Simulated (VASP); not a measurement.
# A VASP study of InAs (rev-vdW-DF2): structure first, properties next, part 5 of 6

Aim: relax InAs, then compute properties on the relaxed cell. The start is a cell from a database of measured crystal structures.

VASP 6.6.1, plane waves and PAW; the level of theory is named at each step.

Still holding for the runs below: Spin-orbit coupling is off here; with elements this heavy it splits and shifts levels by tenths of an eV or more.

So far. Step 10 (Band structure (rev-vdW-DF2 + SOC)): There is no gap at this level: valence and conduction bands touch or overlap by little. Step 11 (Starting orbitals for the hybrid): The run ends at a pressure of -1.02 GPa.

### 12. Bands along the symmetry lines (HSE06)

This step: HSE06; plane waves and PAW (In_d, As) (VASP 6.6.1).

HSE06 mixes in a quarter of exact exchange at short range, at far higher cost; in semiconductors this cures much of the gap error, while metals seldom gain.

Contents of INCAR:

```
SYSTEM = InAs
PREC = Accurate
ENCUT = 400
EDIFF = 1E-06
NELM = 100
ISMEAR = 0
SIGMA = 0.05
LREAL = .FALSE.
ALGO = Normal
LHFCALC = .TRUE.
AEXX = 0.25
GGA = PE
HFSCREEN = 0.2
LASPH = .TRUE.
NBANDS = 15
PRECFOCK = Fast
LORBIT = 11
LWAVE = .FALSE.
LCHARG = .FALSE.
KPAR = 2
```

Contents of POSCAR:

```
InAs
1.0
    0.0000000000      3.0748316148      3.0748316148
    3.0748316148      0.0000000000      3.0748316148
    3.0748316148      3.0748316148      0.0000000000
In As
1 1
Direct
    0.0000000000      0.0000000000      0.0000000000
    0.2500000000      0.2500000000      0.2500000000
```

Contents of KPOINTS:

```
Automatic mesh
0
Gamma
4 4 4
0 0 0
```

Contents of KPOINTS_OPT:

```
Line mode
6
Line-mode
Reciprocal
  0.00000000   0.00000000   0.00000000 GAMMA
  0.50000000   0.00000000   0.50000000 X

  0.50000000   0.00000000   0.50000000 X
  0.50000000   0.25000000   0.75000000 W

  0.50000000   0.25000000   0.75000000 W
  0.37500000   0.37500000   0.75000000 K

  0.37500000   0.37500000   0.75000000 K
  0.00000000   0.00000000   0.00000000 GAMMA

  0.00000000   0.00000000   0.00000000 GAMMA
  0.50000000   0.50000000   0.50000000 L

  0.50000000   0.50000000   0.50000000 L
  0.62500000   0.25000000   0.62500000 U

  0.62500000   0.25000000   0.62500000 U
  0.50000000   0.25000000   0.75000000 W

  0.50000000   0.25000000   0.75000000 W
  0.50000000   0.50000000   0.50000000 L

  0.50000000   0.50000000   0.50000000 L
  0.37500000   0.37500000   0.75000000 K

  0.62500000   0.25000000   0.62500000 U
  0.50000000   0.00000000   0.50000000 X
```

Potentials, in the order of the species: In_d and As (PBE family, release 64).

The run starts from files that an earlier step left in the folder.

On the command line:

```sh
$ mpirun -np 2 vasp_std
```

Output:

```text
[banner, memory and clock lines left out]
running    2 mpi-ranks, on    1 nodes
 distrk:  each k-point on    1 cores,    2 groups
 distr:  one band on    1 cores,    1 groups

 POSCAR found type information on POSCAR InAs
 POSCAR found :  2 types and       2 ions
 LDA part: xc-table for (Slater+PW92), standard interpolation
 found WAVECAR, reading the header
 POSCAR, INCAR and KPOINTS ok, starting setup
 FFT: planning ... GRIDC
 FFT: planning ... GRID_SOFT
 FFT: planning ... GRID
 reading WAVECAR
 the WAVECAR file was read successfully
 initial charge from wavefunction
 entering main loop
       N       E                     dE             d eps       ncg     rms          rms(c)
DAV:   1    -0.912648054359E+01   -0.91265E+01   -0.67164E-01   296   0.115E+01    0.335E+00
DAV:   2    -0.913861547522E+01   -0.12135E-01   -0.54929E-02   315   0.194E+00    0.386E+00
DAV:   3    -0.913624886020E+01    0.23666E-02   -0.32941E-03   340   0.759E-01    0.265E+00
DAV:   4    -0.913556214298E+01    0.68672E-03   -0.79957E-04   327   0.326E-01    0.168E+00
DAV:   5    -0.913542403013E+01    0.13811E-03   -0.21277E-04   290   0.153E-01    0.104E+00
DAV:   6    -0.913538570100E+01    0.38329E-04   -0.31400E-05   276   0.700E-02    0.634E-01
DAV:   7    -0.913537342496E+01    0.12276E-04   -0.76730E-06   261   0.331E-02    0.380E-01
DAV:   8    -0.913537068952E+01    0.27354E-05   -0.33177E-06   261   0.168E-02    0.228E-01
DAV:   9    -0.913537094652E+01   -0.25700E-06   -0.12549E-06   245   0.881E-03
   1 F= -.91353709E+01 E0= -.91353708E+01  d E =-.237465E-06
 Start KPOINTS_OPT (optional k-point list driver)
k-point batch [1-8\60]
       N       E                     dE             ncg
DAV:   1     0.162556238996E+02   -0.27314E+04      240
DAV:   2    -0.988221752335E+03   -0.10045E+04      240
DAV:   3    -0.106008716796E+04   -0.71865E+02      317
DAV:   4    -0.106227287188E+04   -0.21857E+01      297
DAV:   5    -0.106234180516E+04   -0.68933E-01      377
DAV:   6    -0.106234469628E+04   -0.28911E-02      370
DAV:   7    -0.106234474392E+04   -0.47645E-04      377
DAV:   8    -0.106234474490E+04   -0.97352E-06      298
[...]
k-point batch [57-60\60]
       N       E                     dE             ncg
DAV:   1     0.195076638323E+04   -0.24858E+04      120
DAV:   2     0.145526914808E+04   -0.49550E+03      120
DAV:   3     0.142064318055E+04   -0.34626E+02      162
DAV:   4     0.141968140430E+04   -0.96178E+00      148
DAV:   5     0.141964401645E+04   -0.37388E-01      193
DAV:   6     0.141964270636E+04   -0.13101E-02      184
DAV:   7     0.141964268046E+04   -0.25902E-04      200
DAV:   8     0.141964268000E+04   -0.46574E-06      153
```

Elapsed: 4 min, on 2 MPI ranks of Intel Xeon 6975P-C (Granite Rapids), shared host; peak memory 0.52 GiB.

From OUTCAR (step 12):

```text
   k-points           NKPTS =      8   k-points in BZ     NKDIM =     64   number of bands    NBANDS=     15

   NELECT =      18.0000    total number of electrons

  exchange ACFDT corr.  =         0.00000000  see jH, gK, PRB 81, 115126

 E-fermi :   3.7684

 k-point     1 :       0.0000    0.0000    0.0000
  band No.  band energies     occupation
    ...
      5     -12.3557      2.00000
      6      -9.0662      2.00000
      7       3.6160      1.99998
      8       3.6160      1.99998
      9       3.6160      1.99998
     10       3.9120      0.00005
     11       8.2718      0.00000
     12       8.2718      0.00000
     13       8.2718      0.00000
     14      11.9026      0.00000
    ...

 POSITION                                       TOTAL-FORCE (eV/Angst)
 -----------------------------------------------------------------------------------
      0.00000      0.00000      0.00000         0.000000      0.000000      0.000000
      1.53742      1.53742      1.53742        -0.000000     -0.000000     -0.000000
 -----------------------------------------------------------------------------------
    total drift:                                0.000049      0.000051      0.000040

  FREE ENERGIE OF THE ION-ELECTRON SYSTEM (eV)
  ---------------------------------------------------
  free  energy   TOTEN  =        -9.1353709465 eV

  energy  without entropy=       -9.1353707090  energy(sigma->0) =       -9.13537083

[... 7 parts as in an earlier step ...]

[... 9 further parts left out ...]
```

The k-mesh is coarse for exact exchange; levels may shift by about 0.1 eV on a finer one.

Numbers from this step:

| Quantity | Value |
| --- | --- |
| SCF cycles | 9 |
| free energy (TOTEN) | -9.135 eV |
| Fermi energy | 3.768 eV |
| metallic | no |
| least gap on mesh and path | 0.2958 eV |
| least direct gap on mesh and path | 0.2958 eV |
| valence top at k | 0, 0, 0 |
| conduction bottom at k | 0, 0, 0 |
| least direct gap at k | 0, 0, 0 |

The electronic bands at the labelled points (eV, zero at the valence-band top; v1 is the highest filled band, c1 the lowest empty one):

| point | v3 | v2 | v1 | c1 | c2 | c3 | c4 |
| --- | --- | --- | --- | --- | --- | --- | --- |
| Γ | 0.00 | 0.00 | 0.00 | 0.30 | 4.66 | 4.66 | 4.66 |
| 0.40 of the way | -3.09 | -1.06 | -1.06 | 3.10 | 3.35 | 6.34 | 6.34 |
| X | -6.09 | -2.35 | -2.35 | 2.22 | 2.74 | 9.99 | 10.14 |
| 0.40 of the way | -6.05 | -2.58 | -2.54 | 2.83 | 3.31 | 8.69 | 8.88 |
| W | -5.94 | -2.98 | -2.86 | 4.93 | 4.98 | 5.76 | 6.83 |
| 0.40 of the way | -5.94 | -3.15 | -2.50 | 3.89 | 5.04 | 6.54 | 7.33 |
| K | -5.95 | -3.29 | -1.96 | 2.79 | 4.99 | 8.11 | 8.25 |
| 0.60 of the way | -3.49 | -1.44 | -0.36 | 2.63 | 4.81 | 5.25 | 5.94 |
| Γ | 0.00 | 0.00 | 0.00 | 0.30 | 4.66 | 4.66 | 4.66 |
| 0.60 of the way | -4.50 | -0.71 | -0.71 | 1.77 | 5.46 | 5.46 | 6.50 |
| L | -5.99 | -0.99 | -0.99 | 1.56 | 5.44 | 5.44 | 7.66 |
| 0.40 of the way | -5.90 | -2.18 | -1.27 | 2.71 | 5.03 | 6.11 | 7.79 |
| U | -5.95 | -3.29 | -1.96 | 2.79 | 4.99 | 8.11 | 8.25 |
| 0.40 of the way | -5.94 | -3.23 | -2.24 | 3.32 | 5.02 | 7.11 | 7.71 |
| W | -5.94 | -2.98 | -2.86 | 4.93 | 4.98 | 5.76 | 6.83 |
| 0.40 of the way | -5.84 | -3.00 | -1.90 | 3.81 | 4.80 | 6.50 | 8.25 |
| L | -5.99 | -0.99 | -0.99 | 1.56 | 5.44 | 5.44 | 7.66 |
| 0.40 of the way | -5.90 | -2.18 | -1.27 | 2.71 | 5.03 | 6.11 | 7.79 |
| K | -5.95 | -3.29 | -1.96 | 2.79 | 4.99 | 8.11 | 8.25 |
| jump to U | -5.95 | -3.29 | -1.96 | 2.79 | 4.99 | 8.11 | 8.25 |
| 0.40 of the way | -6.04 | -2.88 | -2.21 | 2.55 | 3.65 | 8.85 | 9.20 |
| X | -6.09 | -2.35 | -2.35 | 2.22 | 2.74 | 9.99 | 10.14 |

Of the projections kept (In, As), the largest for each band there; the rest of the weight can lie on other orbitals:

| point | v3 | v2 | v1 | c1 | c2 | c3 | c4 |
| --- | --- | --- | --- | --- | --- | --- | --- |
| Γ | As 0.77 | As 0.77 | As 0.77 | In 0.56 | In 0.83 | In 0.83 | In 0.83 |
| X | In 0.75 | As 0.63 | As 0.63 | In 0.69 | In 0.65 | As 0.82 | In 0.54 |
| W | In 0.76 | As 0.63 | As 0.58 | As 0.54 | As 0.70 | In 0.72 | In 0.72 |
| K | In 0.74 | As 0.60 | As 0.64 | In 0.66 | As 0.55 | In 0.60 | In 0.54 |
| Γ | As 0.77 | As 0.77 | As 0.77 | In 0.56 | In 0.83 | In 0.83 | In 0.83 |
| L | In 0.66 | As 0.69 | As 0.69 | In 0.65 | In 0.72 | In 0.72 | As 0.71 |

The electronic bands as a text plot (rows in eV, shown from -6.1 to 4.7 only):

```
    4.4 |+           ++         +++              + +          +
    4.0 | ++        +  +                            +
    3.5 |   +++     +                           +
    3.1 |   +  ++ ++    + ++++               ++      ++    ++  +
    2.6 |    ++  + +     +    ++            +  +          +  ++++
    2.2 |      ++++                        +           + +      +
    1.7 | ++                    +    ++++++             +
    1.3 |                          ++
    0.8 |
    0.4 |+                       ++
    0.0 |*                      *****
   -0.5 | **                  ***    ***
   -0.9 |   *               **          ****           ***
   -1.4 | **              **  **   **      ***       *** ***
   -1.8 |    **         **      *             **    *       **
   -2.3 |      ****    *                    *   *  * **   *   ***
   -2.7 |          ****     **               *   **        *   *
   -3.2 |   *         ******         *        *******       ***
   -3.6 |                     **
   -4.1 |
   -4.5 |    **                       **
   -5.0 |                   **
   -5.4 |      **         **            *
   -5.9 |        *********               ************************
         Γ       X    W  K        Γ      L     U  W     L   K|U X
```

The gap is 0.30 eV, direct at Γ.

(Part 5 of 6 ends here.)

[Lines on the potential files, build, host, timing and source positions are cut from VASP's logs without a mark.]

[Logs are printed without paths, hosts, clocks, repeated set-up lines and the standing remarks that a program may print on its own settings, such as how far it seeks lower states.]

[Hosts, paths, dates, database ids (printed as entryN), source tags and the programs' standing remarks are cut or masked in the printed files.]

[A measured line is paired with the nearest computed mode of its activity, which favours agreement.]

[In band tables of VASP the shares of atoms and orbitals are scaled to a sum of 1 inside the atoms' spheres.]
